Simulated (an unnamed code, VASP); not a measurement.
**InAg3 (Pm-3m) in two plane-wave programs**

Wanted: the spread between two codes on one cell, functional and k mesh. The cell is taken from a series of runs on this material, whose earlier steps may have relaxed, scaled, displaced or heated it; both programs get it as it stands.

Calculated with the unnamed code; plane waves, with VASP 6.6.1 beside it; PBEsol.

## 1. The structure

The structure is cubic, space group Pm-3m (No. 221). Conventional cell: a = 4.187 Å, b = 4.187 Å, c = 4.187 Å, α = 90.00°, β = 90.00°, γ = 90.00°. Nearest to In lie 12 Ag at 2.96 Å. Ag has 4 In at 2.96 Å and 8 Ag at 2.96 Å nearest. Farther neighbours are not listed.

## 2. The unnamed code: relaxation of cell and atoms, PBEsol

The unnamed code runs on its PAW soft_1 files.

The relaxed volume is the usual yardstick between codes: in a stiff, nearly cubic crystal its relative difference is about their pressure difference at one cell divided by the bulk modulus.

input.yaml

```yaml
crystal:
  lattice:
    - [4.1870447, 0.0, 0.0]
    - [0.0, 4.1870447, 0.0]
    - [0.0, 0.0, 4.1870447]
  atoms:
    - { symbol: In, position: [0.0, 0.0, 0.0] }
    - { symbol: Ag, position: [0.0, 0.5, 0.5] }
    - { symbol: Ag, position: [0.5, 0.5, 0.0] }
    - { symbol: Ag, position: [0.5, 0.0, 0.5] }
basis:
  ecutwfc: 420
  xc_grid: 2
hamiltonian:
  xc: pbesol
  pseudopotentials: { kind: paw, paw: { folder: soft_1 }, xc_functional: pbe }
kpoints:
  mp_grid: { grid: [9, 9, 9] }
scf:
  occupations: { method: fermi_dirac, width: 0.05 }
  max_iter: 150
output:
  forces: true
  stress: true
relax:
  f_tol: 0.01
  max_steps: 60
  cell: {}
checkpoint:
  write: "../pbesol.run"
  compress: false
  write_wavefunctions: false
  write_every: 100000
```

Command:

```
dft run input.yaml --threads 4 --pin off --max-ram 7536MiB --backend cpu --events-out ev --progress --plain --runs-dir out
```

Numbers of over 12 decimals in the logs are rounded to 6 here.

What it wrote:

```text
Engine: dft, aarch64-unknown-linux-gnu
Pseudopotentials: kind: paw
Pseudopotential: In, paw, valence charge 13, recommended cutoff 420 eV (normal), soft_1/In.paw
Pseudopotential: Ag, paw, valence charge 19, recommended cutoff 420 eV (normal), soft_1/Ag.paw
Functional definition: PBEsol
  exchange = pbesol_x
  correlation = pbesol_c
Crystal: 4 atoms, lattice volume = 73.405 Å³
Basis set: ecut = 420 eV, 1365 PW (Γ), exchange–correlation on 60×60×60 points (8 copies of the dense FFT grid, shifted against one another)
Bands: 42, of which v1, the nominal top of the filled ones, is band 35 counted from 1 (34 counted from 0)
Symmetry: 48 space group operations
Space group: Pm-3m (ITA 221), of the structure as read, at distance tolerance 4.2e-5 Å
k-points: 35 of 729
Non-local potential: In, projectors of the file, l = 0: 2, l = 1: 2, l = 2: 2, l = 3: 1
Non-local potential: Ag, projectors of the file, l = 0: 3, l = 1: 2, l = 2: 2, l = 3: 1
PAW form: soft (Blöchl's): semilocal exchange-correlation on the pseudo side does not see the compensation charge
PAW frozen core: In, regenerated for the run's functional, and the local potential with it (the file was generated under x = pbe(κ = 0.804, μ = 0.219515), c = pbe(β = 0.066725))
PAW frozen core: Ag, regenerated for the run's functional, and the local potential with it (the file was generated under x = pbe(κ = 0.804, μ = 0.219515), c = pbe(β = 0.066725))
PAW one-centre angular grid: In, 590 points (default); XC on 64 Gauss nodes
PAW one-centre angular grid: Ag, 590 points (default); XC on 64 Gauss nodes
Initial density: superposition of atomic densities (chi_scale 0.1, normalization cell, long waves kept (reshape's long-wave potential 0.00 eV rms))
Initial wavefunctions: pseudopotential atomic-orbital guess
Functional: x = pbesol(κ = 0.804, μ = 0.123457), c = pbesol(β = 0.046)
SCF iter   1: F=—  HF=-28094.205047 eV  |F-HF|=—  |Δ(HF+E_count)|=         —  Δρ=8.69e-2  dr2=6.46e0  ethr=3.10e-3  ⟨swp⟩=6.0  Hψ=5108  notcnv=0  defer=6
preconditioner: auto → Kerker (q_TF=auto, 2.707 Å⁻¹)  [metal: Δε(μ)=0.019 eV  Ē_g=11.461 eV  σ=0.050 eV  W_gap=0.10  n_scr=26 (ndim 8)  ℏωp=29.4 eV  f_vac=0.000  D(μ)=2.01/eV (n_scr^D=18)]
SCF iter   2: F=—  HF=-28092.736258 eV  |F-HF|=—  |Δ(HF+E_count)|=    1.47e0  Δρ=2.51e-2  dr2=5.33e-1  ethr=3.10e-3  ⟨swp⟩=2.1  Hψ=2559  notcnv=0  defer=62
SCF iter   3: F=—  HF=-28092.594832 eV  |F-HF|=—  |Δ(HF+E_count)|=   1.41e-1  Δρ=1.15e-2  dr2=9.08e-2  ethr=7.62e-4  ⟨swp⟩=2.1  Hψ=1909  notcnv=0  defer=64
SCF iter   4: F=—  HF=-28092.581154 eV  |F-HF|=—  |Δ(HF+E_count)|=   1.37e-2  Δρ=2.99e-3  dr2=3.82e-3  ethr=1.30e-4  ⟨swp⟩=2.1  Hψ=2209  notcnv=0  defer=64
SCF iter   5: F=—  HF=-28092.581140 eV  |F-HF|=—  |Δ(HF+E_count)|=   1.41e-5  Δρ=4.64e-4  dr2=2.06e-4  ethr=5.46e-6  ⟨swp⟩=2.9  Hψ=3183  notcnv=0  defer=64
SCF iter   6: F=—  HF=-28092.581130 eV  |F-HF|=—  |Δ(HF+E_count)|=   9.91e-6  Δρ=1.80e-4  dr2=3.21e-5  ethr=2.94e-7  ⟨swp⟩=2.0  Hψ=2099  notcnv=0  defer=64
SCF iter   7: F=—  HF=-28092.581196 eV  |F-HF|=—  |Δ(HF+E_count)|=   6.54e-5  Δρ=5.00e-5  dr2=2.43e-6  ethr=4.58e-8  ⟨swp⟩=2.0  Hψ=2210  notcnv=0  defer=64
SCF iter   8: F=-28092.581195 eV  HF=-28092.581195 eV  |F-HF|=2.17e-8  |Δ(HF+E_count)|=   5.44e-7  Δρ=9.38e-6  dr2=7.84e-8  ethr=1.43e-10  ⟨swp⟩=3.0  Hψ=5721  notcnv=0
SCF 1 converged in 8 iterations: F = -28092.581195 eV  dr2 = 7.84e-8
  greatest PAW one-centre occupation: 1.001 electrons in one spin orbital (limit 2), on the Ag atom at site 3 (counted from 0), in its partial waves of l = 0
relax step   1: F+E_penalty+E_count = -28092.58119507 eV  Δ(F+E_penalty+E_count) = +0.000e0 eV  max|allowed force component| = 1.027e-28 eV/Å  Δτ_max = 0.0000 Å  P = -3.145 GPa  Ω = 73.405 Å³  (8 SCF iters, dr2 threshold 1.00e-7 eV, accepted)
[...]
relax step   2: F+E_penalty+E_count = -28092.57415905 eV  Δ(F+E_penalty+E_count) = +7.036e-3 eV  max|allowed force component| = 2.120e-29 eV/Å  Δτ_max = 0.0000 Å  P = +4.284 GPa  Ω = 68.325 Å³  energy of the carried Pulay correction = +1.723e-3 eV  (6 SCF iters, dr2 threshold 4.00e-7 eV, rejected (line search))
[...]
relax step   3: F+E_penalty+E_count = -28092.60663023 eV  Δ(F+E_penalty+E_count) = -2.544e-2 eV  max|allowed force component| = 1.936e-29 eV/Å  Δτ_max = 0.0000 Å  P = -0.293 GPa  Ω = 71.165 Å³  energy of the carried Pulay correction = +7.446e-4 eV  (9 SCF iters, accepted)
[...]
relax step   4: F+E_penalty+E_count = -28092.60688787 eV  Δ(F+E_penalty+E_count) = -2.576e-4 eV  max|allowed force component| = 3.787e-29 eV/Å  Δτ_max = 0.0000 Å  P = -0.008 GPa  Ω = 70.963 Å³  energy of the carried Pulay correction = +8.127e-4 eV  (4 SCF iters, dr2 threshold 2.14e-7 eV, accepted)
[...]
relax step   5: F+E_penalty+E_count = -28092.60602728 eV  Δ(F+E_penalty+E_count) = +8.606e-4 eV  max|allowed force component| = 3.353e-29 eV/Å  Δτ_max = 0.0000 Å  P = -0.002 GPa  Ω = 70.963 Å³  stress off target by 1.92e-3 GPa  SCF on the basis re-selected at this cell (its energy is not comparable with the rows above)  (6 SCF iters)
basis re-selected at this cell: Δ(F+E_penalty+E_count) = +8.606e-4 eV, ΔP = +0.006 GPa vs the last step (what re-selecting the basis moved, of the pressure what is left beyond the Pulay correction that the steps carried, after the strain that the cell walked since its last selection, with what the two solves' SCF thresholds leave and, on support functions, any second-order correction that the steps lacked; it is no m [...]
SCF converged after 6 iterations
Free energy (F): -28092.606027 eV
Harris-Foulkes:  -28092.606027 eV  (|F-HF|=2.18e-11)
Internal energy: -28092.587199 eV  (E = F + TS)
E sigma→0 (E₀):  -28092.596613 eV
Entropy (-TS):   -0.018828 eV (-4.707 meV/atom)
Fermi energy:    16.668271 eV
--- Per-component energies (eV) ---
  E_band       = -713.974980
  E_kinetic    = 1621.887805
  E_local      = -7414.383948  (includes V_loc(G=0)·N_el)
  E_nonlocal   = 431.223336
  E_hartree    = 3557.710571
  E_xc         = -617.080018
  E_vxc        = -693.977819  (∫ρ·V_xc dr)
  E_paw        = -15800.019003  (= ΣΔE_a)
  E_vpaw       = -1774.147188  (= ΣTr[D̂ρ^β])
  E_aug_tail   = 0.001353  (compensation charges beyond the density's cutoff)
  E_ewald      = -9873.131418
  E_core_change = 1.204124  (= ΣΔE_core)
  E_smearing   = -0.018828  (= −TS)
  E_closure    = -0.000000  (closes the sum)
  Σ components = -28092.606027   (vs F -28092.606027, Δ=0.00e0)
--- Forces (eV/Å), atoms counted from 1 ---
  atom   1  In    -0.00000000     0.00000000     0.00000000
  atom   2  Ag    -0.00000000     0.00000000     0.00000000
  atom   3  Ag    -0.00000000     0.00000000    -0.00000000
  atom   4  Ag     0.00000000    -0.00000000     0.00000000
  max |Σ_I F_I| component: 2.95e-29 eV/Å
--- Stress (GPa, compression-positive) ---
       -0.001917       0.000000       0.000000
        0.000000      -0.001917      -0.000000
        0.000000      -0.000000      -0.001917
  P = ⅓ Tr σ = -0.0019 GPa (-0.019 kbar)
--- Relaxed structure (4 steps of the walk, 3 accepted, 1 SCFs on fresh bases) ---
  F+E_penalty+E_count = -28092.60602728 eV   max|allowed force component| = 3.353e-29 eV/Å   (the final SCF, on the basis selected at the relaxed cell)
  cell:  # Å, volume = 70.9634 Å³
    - [4.140105, 0, 0]
    - [0, 4.140105, 0]
    - [0, 0.0, 4.140105]
  atoms:
    - { symbol: In, position: [0, 0, 0] }
    - { symbol: Ag, position: [0, 0.5, 0.5] }
    - { symbol: Ag, position: [0.5, 0.5, 0] }
    - { symbol: Ag, position: [0.5, 0, 0.5] }
```

Run time: 11 s. Hardware: 4 threads of Arm Neoverse N1, shared host; peak memory 0.43 GiB.

(Part 1 of 2 ends here.)

[Lines on the potential files, build, host, timing and source positions are cut from VASP's logs without a mark.]

[Logs are printed without paths, hosts, clocks, repeated set-up lines and the standing remarks that a program may print on its own settings, such as how far it seeks lower states.]

[Hosts, paths, dates, database ids (printed as entryN), source tags and the programs' standing remarks are cut or masked in the printed files.]

[VASP runs that did not converge can be left out without a line of their own.]
